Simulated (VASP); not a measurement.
# RbVF3 (Pm-3m) in VASP: a series of runs

RbVF3 is run at these levels: PBEsol; tasks: single point.

Program: VASP 6.6.1. These are calculated values, not measurements. Logs are shortened: lines on timing, memory, paths and dates and some standing lists are left out, and cuts for length are marked.

## 1. The cell of the first run

The structure is cubic, space group Pm-3m (No. 221). Conventional cell: a = 4.233 Å, b = 4.233 Å, c = 4.233 Å, α = 90.00°, β = 90.00°, γ = 90.00°. Within 3.9 Å of Rb (site symmetry m-3m) lie 12 F at 2.99 Å and 8 V at 3.67 Å. Within 2.8 Å of V (site symmetry m-3m) lie 6 F at 2.12 Å. Within 2.8 Å of F (site symmetry 4/mmm) lie 2 V at 2.12 Å.

## 2. Single point, PBEsol, collinear spin, ferromagnetic start (15.16 Å³/atom)

INCAR

```
SYSTEM = RbVF3
  PREC = Accurate
  ENCUT = 520
  EDIFF = 1E-6
  ISMEAR = 0
  SIGMA = 0.02
  LREAL = .FALSE.
  LASPH = .TRUE.
  NELM = 150
  ALGO = Normal
  ISIF = 2
  LWAVE = .FALSE.
  LCHARG = .FALSE.
  ISPIN = 2
  MAGMOM = 0 2.42 0 0 0
  LORBIT = 11
  LMAXMIX = 4
  GGA = PS
  NBANDS = 34
```

KPOINTS

```
regular mesh
0
G
  8 8 8
  0 0 0
```

POSCAR

```
RbVF3
1.0
    4.2325255151      0.0000000000      0.0000000000
    0.0000000000      4.2325255151      0.0000000000
    0.0000000000      0.0000000000      4.2325255151
Rb V F
1 1 3
Direct
    0.0000000000      0.0000000000      0.0000000000
    0.5000000000      0.5000000000      0.5000000000
    0.5000000000      0.5000000000      0.0000000000
    0.0000000000      0.5000000000      0.5000000000
    0.5000000000      0.0000000000      0.5000000000
```

Potentials or basis: VASP PAW PBE potentials, release 64 (Rb_sv, V_sv, F).

Started as:

```sh
$ cat potpaw_PBE.64/Rb_sv/POTCAR potpaw_PBE.64/V_sv/POTCAR potpaw_PBE.64/F/POTCAR > POTCAR
$ mpirun -np 1 vasp_std > vasp.out
```

OUTCAR:

```text
SYSTEM = RbVF3
   PREC = Accurate
   ENCUT = 520
   EDIFF = 1E-6
   ISMEAR = 0
   LREAL = .FALSE.
   LASPH = .TRUE.
   NELM = 150
   ISIF = 2
   ISPIN = 2
   LORBIT = 11
   GGA = PS

 ion  position               nearest neighbor table
   1  0.000  0.000  0.000-   3 2.99   4 2.99   5 2.99   4 2.99   5 2.99   3 2.99   4 2.99   4 2.99
                             3 2.99   5 2.99   5 2.99   3 2.99   2 3.67   2 3.67   2 3.67   2 3.67
   2  0.500  0.500  0.500-   3 2.12   4 2.12   5 2.12   3 2.12   5 2.12   4 2.12   1 3.67   1 3.67
                             1 3.67   1 3.67   1 3.67   1 3.67   1 3.67   1 3.67
   3  0.500  0.500  0.000-   2 2.12   2 2.12   1 2.99   1 2.99   1 2.99   1 2.99
   4  0.000  0.500  0.500-   2 2.12   2 2.12   1 2.99   1 2.99   1 2.99   1 2.99
   5  0.500  0.000  0.500-   2 2.12   2 2.12   1 2.99   1 2.99   1 2.99   1 2.99

  LATTYP: Found a simple cubic cell.
 ALAT       =     4.2325255151

  Lattice vectors:

 A1 = (   4.2325255151,   0.0000000000,   0.0000000000)
 A2 = (   0.0000000000,   4.2325255151,   0.0000000000)
 A3 = (   0.0000000000,   0.0000000000,   4.2325255151)

Analysis of symmetry for initial positions (statically):
=====================================================================
 Subroutine PRICEL returns:
 Original cell was already a primitive cell.

 Routine SETGRP: Setting up the symmetry group for a
 simple cubic supercell.

 Subroutine GETGRP returns: Found 48 space group operations
 (whereof 48 operations were pure point group operations)
 out of a pool of 48 trial point group operations.

The static configuration has the point symmetry O_h .

Analysis of symmetry for dynamics (positions and initial velocities):
=====================================================================
 Subroutine PRICEL returns:
 Original cell was already a primitive cell.

 Routine SETGRP: Setting up the symmetry group for a
 simple cubic supercell.

 Subroutine GETGRP returns: Found 48 space group operations
 (whereof 48 operations were pure point group operations)
 out of a pool of 48 trial point group operations.

The dynamic configuration has the point symmetry O_h .

Analysis of structural, dynamic, and magnetic symmetry:
=====================================================================
 Subroutine PRICEL returns:
 Original cell was already a primitive cell.

 Routine SETGRP: Setting up the symmetry group for a
 simple cubic supercell.

 Subroutine GETGRP returns: Found 48 space group operations
 (whereof 48 operations were pure point group operations)
 out of a pool of 48 trial point group operations.

The overall configuration has the point symmetry O_h .

 Subroutine INISYM returns: Found 48 space group operations
 (whereof 48 operations are pure point group operations),
 and found     1 'primitive' translations

----------------------------------------------------------------------------------------

                                     Primitive cell

  volume of cell :      75.8226

  direct lattice vectors                    reciprocal lattice vectors
     4.232525515  0.000000000  0.000000000     0.236265557  0.000000000  0.000000000
     0.000000000  4.232525515  0.000000000     0.000000000  0.236265557  0.000000000
     0.000000000  0.000000000  4.232525515     0.000000000  0.000000000  0.236265557

  length of vectors
     4.232525515  4.232525515  4.232525515     0.236265557  0.236265557  0.236265557

  position of ions in fractional coordinates (direct lattice)
     0.000000000  0.000000000  0.000000000
     0.500000000  0.500000000  0.500000000
     0.500000000  0.500000000  0.000000000
     0.000000000  0.500000000  0.500000000
     0.500000000  0.000000000  0.500000000

  ion indices of the primitive-cell ions
   primitive index   ion index
                 1           1
                 2           2
                 3           3
                 4           4
                 5           5

----------------------------------------------------------------------------------------

[... 28 lines left out ...]
  0.250000  0.000000  0.000000      6.000000
  0.375000  0.000000  0.000000      6.000000
  0.500000  0.000000  0.000000      3.000000
  0.125000  0.125000  0.000000     12.000000
[... 16 lines left out ...]
  0.375000  0.375000  0.125000     24.000000
  0.500000  0.375000  0.125000     24.000000
 [... further k-points ...]
   k-points           NKPTS =     35   k-points in BZ     NKDIM =     35   number of bands    NBANDS=     34
   number of dos      NEDOS =    301   number of ions     NIONS =      5
   total plane-waves  NPLWV =  32768
   dimension x,y,z NGX =    32 NGY =   32 NGZ =   32
   dimension x,y,z NGXF=    64 NGYF=   64 NGZF=   64
   ions per type =               1   1   3
   NGX,Y,Z   is equivalent  to a cutoff of  12.57, 12.57, 12.57 a.u.
   NGXF,Y,Z  is equivalent  to a cutoff of  25.14, 25.14, 25.14 a.u.
 SYSTEM =  RbVF3
   PREC   = accura    normal or accurate (medium, high low for compatibility)
   ISTART =      0    job   : 0-new  1-cont  2-samecut
   ICHARG =      2    charge: 1-file 2-atom 10-const
   ISPIN  =      2    spin polarized calculation?
   LNONCOLLINEAR =      F non collinear calculations
   LSORBIT =      F    spin-orbit coupling
   LASPH  =      T    aspherical Exc in radial PAW
   ENCUT  =  520.0 eV  38.22 Ry    6.18 a.u.   7.87  7.87  7.87*2*pi/ulx,y,z
   NELM   =    150;   NELMIN=  2; NELMDL= -5     # of ELM steps
   EDIFF  = 0.1E-05   stopping-criterion for ELM
   LREAL  =      F    real-space projection
   EDIFFG = 0.1E-04   stopping-criterion for IOM
   NSW    =      0    number of steps for IOM
   IBRION =     -1    ionic relax: 0-MD 1-quasi-New 2-CG
   NFREE  =      0    steps in history (QN), initial steepest desc. (CG)
   ISIF   =      2    stress and relaxation
   ISYM   =      2    0-nonsym 1-usesym 2-fastsym
   POTIM  = 0.5000    time-step for ionic-motion
   TEBEG  =    0.0;   TEEND  =   0.0 temperature during run
   PSTRESS=    0.0 pullay stress
   NELECT =      43.0000    total number of electrons
   NUPDOWN=      -1.0000    fix difference up-down
   EMIN   =  10.00;   EMAX   =-10.00  energy-range for DOS
   EFERMI =   0.00;   METHOD = LEGACY
   ISMEAR =     0;   SIGMA  =   0.02  broadening in eV -4-tet -1-fermi 0-gaus
   EFERMI_NEDOS =   21; number of points for ismear=-14 and -15
   IALGO  =     38    algorithm
   IMIX   =      4    mixing-type and parameters
     AMIX     =   0.40;   BMIX     =  1.00
     AMIX_MAG =   1.60;   BMIX_MAG =  1.00
  volume/ion in A,a.u.               =      15.16       102.34
  Fermi-wavevector in a.u.,A,eV,Ry     =   1.355079  2.560729 24.983563  1.836240
  Thomas-Fermi vector in A             =   2.482197
   LORBIT       =     11    0 simple, 1 ext, 2 COOP (PROOUT), +10 PAW based schemes
   GGA     = PS    functional components
   LHFCALC =     F    Hartree Fock is set to
   AEXX    =    0.0000 exact exchange contribution
   IVDW    =     0    specifies the selected vdW correction
   LEPSILON=     F    determine dielectric tensor
   LRPA    =     F    only Hartree local field effects (RPA)
 spin polarized calculation
 Gauss-broadening in eV      SIGMA  =   0.02
  energy-cutoff  :      520.00
  volume of cell :       75.82
 maximum number of plane-waves:      2064
 NGX is ok and might be reduce to    32
   NGX = 15   NGY = 15   NGZ = 15

 number of electron      42.9999971 magnetization       3.0000063

 Free energy of the ion-electron system (eV)
  ---------------------------------------------------
  ext. energy  EPLUGINS =         0.00000000
  ---------------------------------------------------
  free energy    TOTEN  =       -29.42497107 eV

  energy without entropy =      -29.42497107  energy(sigma->0) =      -29.42497107

 E-fermi :   4.5021     XC(G=0):  -9.8926

 val. band max:        4.2139733031   @ k =   0.5000   0.5000   0.5000
 cond. band min:       4.7713722971   @ k =   0.0000   0.0000   0.0000
 fundamental gap:      0.5573989940
 Fermi energy:         4.5020652542

 spin component 1

 k-point     1 :       0.0000    0.0000    0.0000
  band No.  band energies     occupation
      1     -60.8470      1.00000
      2     -34.8702      1.00000
      3     -34.8701      1.00000
      4     -34.8700      1.00000
      5     -23.6265      1.00000
      6     -21.0463      1.00000
[... 853 lines left out ...]
     32      13.0349      0.00000
     33      13.4303      0.00000

 [... further k-points ...]

 spin component 2

 k-point     1 :       0.0000    0.0000    0.0000
  band No.  band energies     occupation
      1     -58.2402      1.00000
      2     -32.2933      1.00000
      3     -32.2933      1.00000
      4     -32.2932      1.00000
      5     -23.6219      1.00000
      6     -20.9854      1.00000
[... 853 lines left out ...]
     32      13.1108      0.00000
     33      13.8039      0.00000

 [... further k-points ...]

 [bands above 33 left out]

------------------------ aborting loop because EDIFF is reached ----------------------------------------

  FORCE on cell =-STRESS in cart. coord.  units (eV):
  Direction    XX          YY          ZZ          XY          YZ          ZX
  --------------------------------------------------------------------------------------
  -------------------------------------------------------------------------------------
  Total       -1.8326853     -1.8326853     -1.8326853     -0.0000000      0.0000000      0.0000000
  in kB      -38.7257392    -38.7257392    -38.7257392     -0.0000000      0.0000000      0.0000000
  external PRESSURE =     -38.7257392 kB  Pullay stress =       0.0000000 kB

 VOLUME and BASIS-vectors are now :
 -----------------------------------------------------------------------------
  energy-cutoff  :      520.00
  volume of cell :       75.82
      direct lattice vectors                 reciprocal lattice vectors
     4.232525515  0.000000000  0.000000000     0.236265557  0.000000000  0.000000000
     0.000000000  4.232525515  0.000000000     0.000000000  0.236265557  0.000000000
     0.000000000  0.000000000  4.232525515     0.000000000  0.000000000  0.236265557

 POSITION                                       TOTAL-FORCE (eV/Angst)
 -----------------------------------------------------------------------------------
      0.00000      0.00000      0.00000         0.000000      0.000000      0.000000
      2.11626      2.11626      2.11626         0.000000      0.000000      0.000000
      2.11626      2.11626      0.00000         0.000000      0.000000      0.000000
      0.00000      2.11626      2.11626         0.000000      0.000000      0.000000
      2.11626      0.00000      2.11626         0.000000      0.000000      0.000000
 -----------------------------------------------------------------------------------
    total drift:                                0.000000     -0.000000     -0.000000

  FREE ENERGIE OF THE ION-ELECTRON SYSTEM (eV)
  ---------------------------------------------------
  free  energy   TOTEN  =       -29.4249710700 eV

  energy  without entropy=      -29.4249710700  energy(sigma->0) =      -29.42497107

 total charge

# of ion       s       p       d       tot
------------------------------------------
    1        1.935   5.357   0.024   7.316
    2        2.124   6.100   3.094  11.318
    3        1.727   4.353   0.000   6.080
    4        1.727   4.353   0.000   6.080
    5        1.727   4.353   0.000   6.080
--------------------------------------------------
tot          9.239  24.517   3.119  36.874

 magnetization (x)

# of ion       s       p       d       tot
------------------------------------------
    1       -0.000   0.000   0.003   0.003
    2        0.012   0.011   2.637   2.660
    3       -0.001   0.017   0.000   0.016
    4       -0.001   0.017   0.000   0.016
    5       -0.001   0.017   0.000   0.016
--------------------------------------------------
tot          0.009   0.062   2.639   2.711
```

It took 1.8 min on 1 thread of Intel Xeon Platinum 8259CL at 2.50GHz (Skylake/Cascade Lake), shared host; peak memory 0.28 GiB.

What came out:

- Free energy: -29.4250 eV
- Pressure: -3.9 GPa
- Band gap on the k mesh: 0.56 eV (least direct gap 0.89 eV)
- Net moment: 3.00 μB per cell
- Site moments: Rb +0.00; V +2.66; F +0.02 μB
- Valence electrons inside the program's atomic spheres: Rb 7.32; V 11.32; F 6.08

Caveat: the cell stands under tension; semilocal functionals underestimate gaps, and a narrow one can read as zero; the PAW data sets were made with another functional, which shifts forces and pressure a little.

## 3. Single point, PBEsol, collinear spin, ferromagnetic start (15.74 Å³/atom)

This run uses another cell than the first one, of 15.74 Å³/atom.

INCAR

```
PREC = Accurate
ENCUT = 520
EDIFF = 1E-6
ISMEAR = 0
SIGMA = 0.02
LREAL = F
LASPH = T
NELM = 150
ALGO = Normal
ISIF = 2
LWAVE = F
LCHARG = T
ISPIN = 2
MAGMOM = 0 2.42 0 0 0
LORBIT = 11
LMAXMIX = 4
GGA = PS
LELF = T
LVHAR = T
NBANDS = 34
```

KPOINTS

```
regular mesh
0
Gamma
  8 8 8
```

POSCAR, as its differences from that of step 2:

```diff
@@ -2,5 +2,5 @@
 1.0
-    4.2325255151      0.0000000000      0.0000000000
-    0.0000000000      4.2325255151      0.0000000000
-    0.0000000000      0.0000000000      4.2325255151
+    4.2851088485      0.0000000000      0.0000000000
+    0.0000000000      4.2851088485      0.0000000000
+    0.0000000000      0.0000000000      4.2851088485
 Rb V F
```

Potentials or basis: VASP PAW PBE potentials, release 64 (Rb_sv, V_sv, F).

Started as:

```sh
$ cat potpaw_PBE.64/Rb_sv/POTCAR potpaw_PBE.64/V_sv/POTCAR potpaw_PBE.64/F/POTCAR > POTCAR
$ mpirun -np 1 vasp_std > vasp.out
```

Run time: 99 s. Hardware: 1 thread of Intel Xeon Platinum 8259CL at 2.50GHz (Skylake/Cascade Lake), shared host; peak memory 0.29 GiB.

It converged, with:

```yaml
Free_energy: -29.3424 eV
Pressure: -5.9 GPa
Band_gap_on_the_k_mesh: 0.55 eV (least direct gap 0.86 eV)
Net_moment: 3.00 μB per cell
Site_moments: Rb +0.00; V +2.67; F +0.01 μB
Valence_electrons_inside_the_program's_atomic_spheres: Rb 7.31; V 11.28; F 6.07
```

Levels at points of the mesh, in eV from the valence-band top:
Spin up:
| k point | band 20 | band 21 | band 22 | band 23 | band 24 | band 25 | band 26 | band 27 |
| --- | --- | --- | --- | --- | --- | --- | --- | --- |
| (0.00, 0.00, 0.00) | -5.78 | -0.98 | -0.98 | -0.98 | 0.55 | 0.55 | 0.93 | 4.15 |
| (0.50, 0.00, 0.00) | -5.97 | -0.93 | -0.39 | -0.39 | 0.59 | 1.29 | 3.62 | 4.47 |
| (0.50, 0.50, 0.00) | -5.55 | -0.40 | -0.40 | -0.01 | 0.85 | 2.42 | 4.52 | 5.47 |
| (0.50, 0.50, 0.50) | -5.54 | 0.00 | 0.00 | 0.00 | 2.42 | 2.42 | 4.14 | 4.14 |
Spin down:
```
           k point  band 17  band 18  band 19  band 20  band 21  band 22  band 23  band 24
(0.00, 0.00, 0.00)    -5.93    -5.73    -5.73    -5.73     1.39     1.82     1.82     1.82
(0.50, 0.00, 0.00)    -6.12    -6.11    -5.92    -5.92     1.95     2.12     2.45     2.45
(0.50, 0.50, 0.00)    -6.33    -5.99    -5.99    -5.48     2.31     2.40     2.40     2.80
(0.50, 0.50, 0.50)    -6.60    -5.47    -5.47    -5.47     2.88     2.88     2.88     3.80
```

Caveat: the cell stands under tension; semilocal functionals underestimate gaps, and a narrow one can read as zero; the PAW data sets were made with another functional, which shifts forces and pressure a little. A k mesh can miss the band edges.
